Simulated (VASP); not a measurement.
# Ga2S3 (Imm2) in VASP: single point with LDA

Aim: the single point of Ga2S3 with LDA.

All numbers are computed with VASP 6.6.1; they aren't measurements. Logs are shortened: lines on timing, memory, paths and dates and some standing lists are left out, and cuts for length are marked.

## 1. The cell of the first run

It takes space group Imm2 (No. 44, orthorhombic). The conventional cell has a = 3.673 Å, b = 11.141 Å, c = 5.346 Å, α = 90.00°, β = 90.00°, γ = 90.00°. Ga (site symmetry m) has 4 S at 2.20 to 2.32 Å within 2.9 Å. Ga (site symmetry m) has 4 S at 2.20 to 2.32 Å within 2.9 Å. S (site symmetry m) has 3 Ga at 2.32 Å within 3.1 Å. S (site symmetry m) has 3 Ga at 2.32 Å within 3.1 Å. Within 2.9 Å of S (site symmetry mm2) lie 2 Ga at 2.20 Å.

## 2. Single point, LDA

INCAR

```
PREC = Accurate
ENCUT = 520
EDIFF = 1E-6
ISMEAR = 0
SIGMA = 0.01
LREAL = F
LASPH = T
NELM = 60
ALGO = Normal
ISIF = 2
LWAVE = F
LCHARG = F
GGA = CA
NBANDS = 55
LUSENCCL = F
```

KPOINTS

```
regular mesh
0
Gamma
  2 4 4
```

POSCAR

```
Ga2S3
1.0
   -3.6726755200     11.1412385600      5.3461049200
    1.8363377600     -5.5706192800      2.6730524600
    1.8363377600      5.5706192800     -2.6730524600
Ga S
4 6
Direct
    0.0832103950      0.0073656600      0.1590551300
    0.4241552650      0.0073656600      0.8409448700
    0.5832103950      0.0073656600      0.1590551300
    0.9241552650      0.0073656600      0.8409448700
    0.4537383300      0.2417238300      0.6657528300
    0.2879855000      0.2417238300      0.3342471700
    0.1259100150      0.2518200300      0.0000000000
    0.9537383300      0.2417238300      0.6657528300
    0.7879855000      0.2417238300      0.3342471700
    0.6259100150      0.2518200300      0.0000000000
```

Potentials or basis: VASP PAW LDA potentials, release 64 (Ga_d, S).

Run with:

```console
cat potpaw_LDA.64/Ga_d/POTCAR potpaw_LDA.64/S/POTCAR > POTCAR
mpirun -np 1 vasp_std > vasp.out
```

OUTCAR:

```text
PREC = Accurate
   ENCUT = 520
   EDIFF = 1E-6
   ISMEAR = 0
   LREAL = F
   LASPH = T
   NELM = 60
   ISIF = 2
   GGA = CA

 ion  position               nearest neighbor table
   1  0.083  0.007  0.159-   7 2.20   6 2.32   8 2.32   8 2.32
   2  0.424  0.007  0.841-  10 2.20   5 2.32   6 2.32   6 2.32
   3  0.583  0.007  0.159-  10 2.20   9 2.32   5 2.32   5 2.32
   4  0.924  0.007  0.841-   7 2.20   8 2.32   9 2.32   9 2.32
   5  0.454  0.242  0.666-   2 2.32   3 2.32   3 2.32
   6  0.288  0.242  0.334-   1 2.32   2 2.32   2 2.32
   7  0.126  0.252  0.000-   4 2.20   1 2.20
   8  0.954  0.242  0.666-   4 2.32   1 2.32   1 2.32
   9  0.788  0.242  0.334-   3 2.32   4 2.32   4 2.32
  10  0.626  0.252  0.000-   2 2.20   3 2.20

  LATTYP: Found a base centered monoclinic cell.
 ALAT       =    12.3575092339
 B/A-ratio  =     0.2972019240
 C/A-ratio  =     0.8652398827
 COS(beta)  =    -0.4326199413

  Lattice vectors:

 A1 = (   1.8363377600,  -5.5706192800,   2.6730524600)
 A2 = (  -1.8363377600,  -5.5706192800,   2.6730524600)
 A3 = (   0.0000000000,   0.0000000000, -10.6922098400)

Analysis of symmetry for initial positions (statically):
=====================================================================
 Subroutine PRICEL returns following result:

  LATTYP: Found a body centered orthorhombic cell.
 ALAT       =     3.6726755200
 B/A-ratio  =     1.4556431383
 C/A-ratio  =     3.0335482945

  Lattice vectors:

 A1 = (  -1.8363377600,   5.5706192800,  -2.6730524600)
 A2 = (   1.8363377600,   5.5706192800,   2.6730524600)
 A3 = (   1.8363377600,  -5.5706192800,  -2.6730524600)

   2 primitive cells build up your supercell.

 Routine SETGRP: Setting up the symmetry group for a
 base centered monoclinic supercell.

 Subroutine GETGRP returns: Found  2 space group operations
 (whereof  2 operations were pure point group operations)
 out of a pool of  4 trial point group operations.

The static configuration has the point symmetry C_1h.

Analysis of symmetry for dynamics (positions and initial velocities):
=====================================================================
 Subroutine PRICEL returns following result:

  LATTYP: Found a body centered orthorhombic cell.
 ALAT       =     3.6726755200
 B/A-ratio  =     1.4556431383
 C/A-ratio  =     3.0335482945

  Lattice vectors:

 A1 = (  -1.8363377600,   5.5706192800,  -2.6730524600)
 A2 = (   1.8363377600,   5.5706192800,   2.6730524600)
 A3 = (   1.8363377600,  -5.5706192800,  -2.6730524600)

   2 primitive cells build up your supercell.

 Routine SETGRP: Setting up the symmetry group for a
 base centered monoclinic supercell.

 Subroutine GETGRP returns: Found  2 space group operations
 (whereof  2 operations were pure point group operations)
 out of a pool of  4 trial point group operations.

The dynamic configuration has the point symmetry C_1h.

 Subroutine INISYM returns: Found  2 space group operations
 (whereof  2 operations are pure point group operations),
 and found     2 'primitive' translations

----------------------------------------------------------------------------------------

                                     Primitive cell

  volume of cell :     109.3764

  direct lattice vectors                    reciprocal lattice vectors
    -1.836337760  5.570619280 -2.673052460    -0.000000000  0.089756628 -0.187052072
     1.836337760  5.570619280  2.673052460     0.272281064  0.089756628  0.000000000
     1.836337760 -5.570619280 -2.673052460     0.272281064 -0.000000000 -0.187052072

[... 43 lines left out ...]
|           W    W  A    A  R    R  N N  N  II  N N  N  G       !!!           |
|           W WW W  AAAAAA  RRRRR   N  N N  II  N  N N  G  GGG   !            |
|           WW  WW  A    A  R   R   N   NN  II  N   NN  G    G                |
|           W    W  A    A  R    R  N    N  II  N    N   GGGG   !!!           |
|                                                                             |
|     Your reciprocal lattice and k-lattice belong to different lattice       |
|     classes:                                                                |
|                                                                             |
|        The reciprocal lattice is base-centered monoclinic,                  |
|        whereas your k-lattice is face-centered orthorhombic.                |
|                                                                             |
|     Results are often still useful ...                                      |
|                                                                             |
 -----------------------------------------------------------------------------

 Subroutine IBZKPT returns following result:
 ===========================================

 Found     14 irreducible k-points:

 Following reciprocal coordinates:
            Coordinates               Weight
  0.000000  0.000000  0.000000      1.000000
  0.500000  0.000000  0.000000      1.000000
  0.000000  0.250000  0.000000      4.000000
  0.500000  0.250000  0.000000      4.000000
  0.000000  0.500000  0.000000      2.000000
  0.500000  0.500000  0.000000      2.000000
  0.000000  0.250000  0.250000      2.000000
  0.500000  0.250000  0.250000      2.000000
  0.000000  0.500000  0.250000      4.000000
  0.500000  0.500000  0.250000      4.000000
  0.000000 -0.250000  0.250000      2.000000
  0.500000 -0.250000  0.250000      2.000000
  0.000000  0.500000  0.500000      1.000000
  0.500000  0.500000  0.500000      1.000000
   k-points           NKPTS =     14   k-points in BZ     NKDIM =     14   number of bands    NBANDS=     55
   number of dos      NEDOS =    301   number of ions     NIONS =     10
   total plane-waves  NPLWV = 221184
   dimension x,y,z NGX =    96 NGY =   48 NGZ =   48
   dimension x,y,z NGXF=   192 NGYF=   96 NGZF=   96
   ions per type =               4   6
   NGX,Y,Z   is equivalent  to a cutoff of  12.38, 12.38, 12.38 a.u.
   NGXF,Y,Z  is equivalent  to a cutoff of  24.76, 24.76, 24.76 a.u.
 SYSTEM =  unknown system
   PREC   = accura    normal or accurate (medium, high low for compatibility)
   ISTART =      0    job   : 0-new  1-cont  2-samecut
   ICHARG =      2    charge: 1-file 2-atom 10-const
   ISPIN  =      1    spin polarized calculation?
   LNONCOLLINEAR =      F non collinear calculations
   LSORBIT =      F    spin-orbit coupling
   LASPH  =      T    aspherical Exc in radial PAW
   ENCUT  =  520.0 eV  38.22 Ry    6.18 a.u.  23.97 11.99 11.99*2*pi/ulx,y,z
   NELM   =     60;   NELMIN=  2; NELMDL= -5     # of ELM steps
   EDIFF  = 0.1E-05   stopping-criterion for ELM
   LREAL  =      F    real-space projection
   EDIFFG = 0.1E-04   stopping-criterion for IOM
   NSW    =      0    number of steps for IOM
   IBRION =     -1    ionic relax: 0-MD 1-quasi-New 2-CG
   NFREE  =      0    steps in history (QN), initial steepest desc. (CG)
   ISIF   =      2    stress and relaxation
   ISYM   =      2    0-nonsym 1-usesym 2-fastsym
   POTIM  = 0.5000    time-step for ionic-motion
   TEBEG  =    0.0;   TEEND  =   0.0 temperature during run
   PSTRESS=    0.0 pullay stress
   NELECT =      88.0000    total number of electrons
   NUPDOWN=      -1.0000    fix difference up-down
   EMIN   =  10.00;   EMAX   =-10.00  energy-range for DOS
   EFERMI =   0.00;   METHOD = LEGACY
   ISMEAR =     0;   SIGMA  =   0.01  broadening in eV -4-tet -1-fermi 0-gaus
   EFERMI_NEDOS =   21; number of points for ismear=-14 and -15
   IALGO  =     38    algorithm
   IMIX   =      4    mixing-type and parameters
     AMIX     =   0.40;   BMIX     =  1.00
     AMIX_MAG =   1.60;   BMIX_MAG =  1.00
  volume/ion in A,a.u.               =      21.88       147.62
  Fermi-wavevector in a.u.,A,eV,Ry     =   1.208513  2.283758 19.871349  1.460503
  Thomas-Fermi vector in A             =   2.344118
   LORBIT       =      0    0 simple, 1 ext, 2 COOP (PROOUT), +10 PAW based schemes
   GGA     = CA    functional components
   LHFCALC =     F    Hartree Fock is set to
   AEXX    =    0.0000 exact exchange contribution
   IVDW    =     0    specifies the selected vdW correction
   LEPSILON=     F    determine dielectric tensor
   LRPA    =     F    only Hartree local field effects (RPA)
 non-spin polarized calculation
 Gauss-broadening in eV      SIGMA  =   0.01
  energy-cutoff  :      520.00
  volume of cell :      218.75
 maximum number of plane-waves:      5921
 NGX is ok and might be reduce to    96
   NGX = 47   NGY = 23   NGZ = 23

 number of electron      88.0000017 magnetization

 Free energy of the ion-electron system (eV)
  ---------------------------------------------------
  ext. energy  EPLUGINS =         0.00000000
  ---------------------------------------------------
  free energy    TOTEN  =       -49.04551077 eV

  energy without entropy =      -49.04551077  energy(sigma->0) =      -49.04551077

 E-fermi :   3.5549     XC(G=0):  -9.7346

 val. band max:        3.4743081239   @ k =   0.0000   0.5000   0.5000
 cond. band min:       4.7517845569   @ k =   0.0000   0.0000   0.0000
 fundamental gap:      1.2774764329
 Fermi energy:         3.5548941115

 k-point     1 :       0.0000    0.0000    0.0000
  band No.  band energies     occupation
      1     -11.9309      2.00000
      2     -11.9207      2.00000
      3     -11.8943      2.00000
      4     -11.8722      2.00000
      5     -11.8106      2.00000
      6     -11.7001      2.00000
[... 801 lines left out ...]
     54       8.5076      0.00000
     55       9.0000      0.00000

------------------------ aborting loop because EDIFF is reached ----------------------------------------

  FORCE on cell =-STRESS in cart. coord.  units (eV):
  Direction    XX          YY          ZZ          XY          YZ          ZX
  --------------------------------------------------------------------------------------
  -------------------------------------------------------------------------------------
  Total       -3.0493045     -3.5052481     -3.3392331      0.0000000      0.0001056      0.0000000
  in kB      -22.3335557    -25.6729537    -24.4570354      0.0000000      0.0007733      0.0000000
  external PRESSURE =     -24.1545149 kB  Pullay stress =       0.0000000 kB

 VOLUME and BASIS-vectors are now :
 -----------------------------------------------------------------------------
  energy-cutoff  :      520.00
  volume of cell :      218.75
      direct lattice vectors                 reciprocal lattice vectors
    -3.672675520 11.141238560  5.346104920     0.000000000  0.044878314  0.093526036
     1.836337760 -5.570619280  2.673052460     0.272281064  0.000000000  0.187052072
     1.836337760  5.570619280 -2.673052460     0.272281064  0.089756628  0.000000000

 POSITION                                       TOTAL-FORCE (eV/Angst)
 -----------------------------------------------------------------------------------
     -0.00000      1.77207      0.03938         0.000000      0.040593      0.011558
     -0.00000      9.36917      0.03938        -0.000000     -0.040596      0.011571
     -1.83634      7.34269      2.71243         0.000000      0.040593      0.011558
     -1.83634     14.93979      2.71243        -0.000000     -0.040596      0.011571
      0.00000      7.41731      1.29228        -0.000000      0.028059      0.008846
      0.00000      3.72393      1.29228         0.000000     -0.027906      0.009006
     -0.00000      0.00000      1.34626        -0.000000     -0.000150     -0.040981
     -1.83634     12.98793      3.96533        -0.000000      0.028059      0.008846
     -1.83634      9.29455      3.96533         0.000000     -0.027906      0.009006
     -1.83634      5.57062      4.01931        -0.000000     -0.000150     -0.040981
 -----------------------------------------------------------------------------------
    total drift:                               -0.000003     -0.000018      0.000641

  FREE ENERGIE OF THE ION-ELECTRON SYSTEM (eV)
  ---------------------------------------------------
  free  energy   TOTEN  =       -49.0455107667 eV

  energy  without entropy=      -49.0455107667  energy(sigma->0) =      -49.04551077
```

It used 45 s of CPU time on 1 × NVIDIA H100 80GB with 1 thread of AMD EPYC 7R13 Processor (Zen 3) (shared host).

Results:

- Free energy: -49.0455 eV
- Pressure: -2.4 GPa
- Largest force: 0.042 eV/Å
- Band gap on the k mesh: 1.28 eV

Forces in eV/Å, atoms in the order of the input:
```
Ga   0.000  0.041  0.012
Ga   0.000 -0.041  0.012
Ga   0.000  0.041  0.012
Ga   0.000 -0.041  0.012
S    0.000  0.028  0.009
S    0.000 -0.028  0.009
S    0.000  0.000 -0.041
S    0.000  0.028  0.009
S    0.000 -0.028  0.009
S    0.000  0.000 -0.041
```

Caveat: the k points lie up to 0.52 Å⁻¹ apart.
